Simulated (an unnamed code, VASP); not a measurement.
# Cross-check of BN between VASP and the unnamed code, part 2 of 2

Wanted: the spread between two codes on one cell, functional and k mesh. The structure shown is the end of the unnamed-code relaxation below.

VASP 6.6.1 and the unnamed code.

So far. Step 3 (VASP: single point, LDA, pair 1): The run ends at a pressure of 7.74 GPa, with forces up to 0.0056 eV/Å.

## Step 6: VASP: single point, LDA, pair 2 (continued)

Level of this step: LDA; plane waves and PAW (B, N) (VASP).

Numbers of over 12 decimals in the logs are rounded to 6 here.

From OUTCAR (step 6):

```text
  Total        1.1565651      1.1565651      0.0798479      1.0850464      0.0000000      0.0000000
  in kB      165.4734676    165.4734676     11.4240998    155.2410673      0.0000000      0.0000000
  external PRESSURE =     114.1236783 kB  Pullay stress =       0.0000000 kB

 POSITION                                       TOTAL-FORCE (eV/Angst)
 -----------------------------------------------------------------------------------
      1.73623      1.73623      3.60300         0.000000      0.000000     -0.008311
      0.86811      0.86811      0.90339         0.000000      0.000000      0.008311
 -----------------------------------------------------------------------------------
    total drift:                                0.000001      0.000001      0.000361

  FREE ENERGIE OF THE ION-ELECTRON SYSTEM (eV)
  ---------------------------------------------------
  free  energy   TOTEN  =       -19.3813592987 eV

  energy  without entropy=      -19.3813592987  energy(sigma->0) =      -19.38135930

[... 1 part as in an earlier step ...]

[... 2 further parts left out ...]
[key lines of the parts left out:]
E-fermi :  10.3089
```

The run ends at a pressure of 11.41 GPa, with forces up to 0.0083 eV/Å.

## Step 7: Differences

The two programs side by side:

```
              quantity  unnamed  VASP  difference
        pressure (GPa)   10.28  11.41       -1.13
gap on the k mesh (eV)   4.077  4.065      +0.012
```

The largest component of a force difference here is 8 meV/Å. A gap on the mesh is an upper bound, since the band edges may lie between its points.

## Step 8: unnamed code: relaxation, LDA

This run makes the geometry at which the two programs are then compared. The cell compared in this pair holds 11.11 Å³, against 11.20 Å³ for the pair before.

The structure compared here is the end of the unnamed-code relaxation.

input.yaml

```yaml
crystal:
  lattice:
    - [-0.0353696028, 1.7536979052, 1.8025566233]
    - [1.7536979052, -0.0353696028, 1.8025566233]
    - [1.7183283024, 1.7183283024, 0.0]
  atoms:
    - { symbol: B, position: [-0.0005858507, -0.0005858507, 0.0005858507] }
    - { symbol: "N", position: [0.2505858507, 0.2505858507, 0.2494141493] }
  conventional_axes: [[0, 0, 1], [1, -1, 0], [1, 1, -1]]
kpoints:
  mp_grid: { grid: [12, 12, 12] }
hamiltonian:
  xc: lda
  pseudopotentials: { kind: paw, paw: { folder: soft_1 }, xc_functional: pbe }
scf:
  occupations: { method: fixed }
output:
  forces: true
  stress: true
  eigenvalues: true
relax:
  adjacent_minimum: "off"
  f_tol: 0.001
  max_steps: 60
  cell: { stress_tol: 0.01, fix: [a, angles] }
```

Started as:

```bash
dft run input.yaml --threads 4 --pin off --max-ram 10240MiB --backend cpu --events-out ev --progress --plain --runs-dir out
```

The log of the run:

```text
[...]
Crystal: 2 atoms, lattice volume = 11.083 Å³
Basis set: ecut = 420 eV, 215 PW (Γ)
Bands: 8, of which v1, the nominal top of the filled ones, is band 4 counted from 1 (3 counted from 0)
Symmetry: 4 space group operations
[...]
k-points: 280 of 1728 (time reversal used)
[...]
--- Band table (eV; the first three rows and the last of 280) ---
[...]
--- Relaxed structure (5 steps of the walk, 5 accepted, 2 SCFs on fresh bases) ---
[...]
cell:  # Å, volume = 11.1067 Å³
    - [-0.035192, 1.753520, 1.806795]
    - [1.753520, -0.035192, 1.806795]
    - [1.7183283024, 1.7183283024, 0.0]
  atoms:
    - { symbol: B, position: [-0.000847209, -0.000847209, 0.000847209] }
    - { symbol: N, position: [0.250847, 0.250847, 0.249153] }
[key lines of the parts left out:]
SCF converged after 4 iterations
Free energy (F): -526.412539 eV
Fermi energy:    12.220357 eV
P = ⅓ Tr σ = 14.1372 GPa (141.372 kbar)
```

Elapsed: 7.4 s, on 4 threads of Arm Neoverse V1, shared host; peak memory 0.31 GiB.

## Step 9: VASP: single point, LDA, pair 3

The same cell, functional (in two slightly different forms) and mesh now go to VASP, with its own data sets.

INCAR

```
SYSTEM = BN
PREC = Accurate
ENCUT = 600
EDIFF = 1E-06
NELM = 120
ISMEAR = 0
SIGMA = 0.01
LREAL = .FALSE.
ALGO = Normal
GGA = CA
NBANDS = 10
LORBIT = 11
LWAVE = .FALSE.
LCHARG = .FALSE.
ISIF = 2
LASPH = .TRUE.
GGA_COMPAT = .FALSE.
EFERMI = MIDGAP
KPAR = 2
```

POSCAR

```
BN
1.0
   -0.0351916131      1.7535199155      1.8067946053
    1.7535199155     -0.0351916131      1.8067946053
    1.7183283024      1.7183283024      0.0000000000
B N
1 1
Direct
    0.9991527912      0.9991527912      0.0008472088
    0.2508472088      0.2508472088      0.2491527912
```

KPOINTS

```
Automatic mesh
0
Gamma
12 12 12
0 0 0
```

Potentials, in the order of the species: B and N (LDA family, release 64).

Started as:

```bash
mpirun -np 2 vasp_std
```

The log of the run:

```text
[... set-up lines as in an earlier step ...]
 entering main loop
       N       E                     dE             d eps       ncg     rms          rms(c)
DAV:   1     0.116158721475E+02    0.11616E+02   -0.57019E+03  5744   0.896E+02
DAV:   2    -0.200806914054E+02   -0.31697E+02   -0.30581E+02  6690   0.171E+02
DAV:   3    -0.206082812324E+02   -0.52759E+00   -0.52619E+00  6546   0.191E+01
DAV:   4    -0.206089699519E+02   -0.68872E-03   -0.68870E-03  6096   0.808E-01
[...]
DAV:   9    -0.193540276998E+02    0.15065E-03   -0.87290E-04  6134   0.290E-01    0.849E-02
DAV:  10    -0.193540120404E+02    0.15659E-04   -0.45233E-05  6366   0.681E-02    0.143E-02
DAV:  11    -0.193540124010E+02   -0.36058E-06   -0.14548E-06  4172   0.951E-03
   1 F= -.19354012E+02 E0= -.19354012E+02  d E =0.000000E+00
```

OUTCAR, selected parts (step 9):

```text
  Total        1.5502800      1.5502800      0.0822062      1.4790469      0.0000000      0.0000000
  in kB      223.6327943    223.6327943     11.8585071    213.3571974      0.0000000      0.0000000
  external PRESSURE =     153.0413653 kB  Pullay stress =       0.0000000 kB

 POSITION                                       TOTAL-FORCE (eV/Angst)
 -----------------------------------------------------------------------------------
      1.71833      1.71833      3.61053        -0.000000     -0.000000     -0.010944
      0.85916      0.85916      0.90646         0.000000      0.000000      0.010944
 -----------------------------------------------------------------------------------
    total drift:                                0.000001      0.000001      0.000315

  FREE ENERGIE OF THE ION-ELECTRON SYSTEM (eV)
  ---------------------------------------------------
  free  energy   TOTEN  =       -19.3540124010 eV

  energy  without entropy=      -19.3540124010  energy(sigma->0) =      -19.35401240

[... 1 part as in an earlier step ...]

[... 2 further parts left out ...]
[key lines of the parts left out:]
E-fermi :  10.4441
```

The run ends at a pressure of 15.30 GPa, with forces up to 0.011 eV/Å.

## Step 10: Comparison

Compared:

```
              quantity  unnamed  VASP  difference
        pressure (GPa)   14.14  15.30       -1.17
gap on the k mesh (eV)   3.954  3.941      +0.013
```

The largest component of a force difference here is 11 meV/Å. A gap on the mesh is an upper bound, since the band edges may lie between its points.

## Step 11: Outcome

| Property | Result |
| --- | --- |
| difference in pressure (single point, LDA, pair 1) | -1.1 GPa |
| difference in pressure (single point, LDA, pair 2) | -1.1 GPa |
| difference in pressure (single point, LDA, pair 3) | -1.2 GPa |
| r.m.s. force difference (single point, LDA, pair 3) | 6.3 meV/Å |

**Reading.** The difference in pressure is -1.2 GPa (single point, LDA, pair 3), beyond the 1 GPa picked in this series as the mark of a large difference. What causes the difference of the single point, LDA, pair 1 pair stays open here. What causes the difference of the single point, LDA, pair 2 pair stays open here. What causes the difference of the single point, LDA, pair 3 pair stays open here. 13 further pairs of this series are not shown here. How closely two codes agree says nothing of how well the functional describes the real material.

[Lines on the potential files, build, host, timing and source positions are cut from VASP's logs without a mark.]

[Logs are printed without paths, hosts, clocks, repeated set-up lines and the standing remarks that a program may print on its own settings, such as how far it seeks lower states.]

[Hosts, paths, dates, database ids (printed as entryN), source tags and the programs' standing remarks are cut or masked in the printed files.]

[VASP runs that did not converge can be left out without a line of their own.]
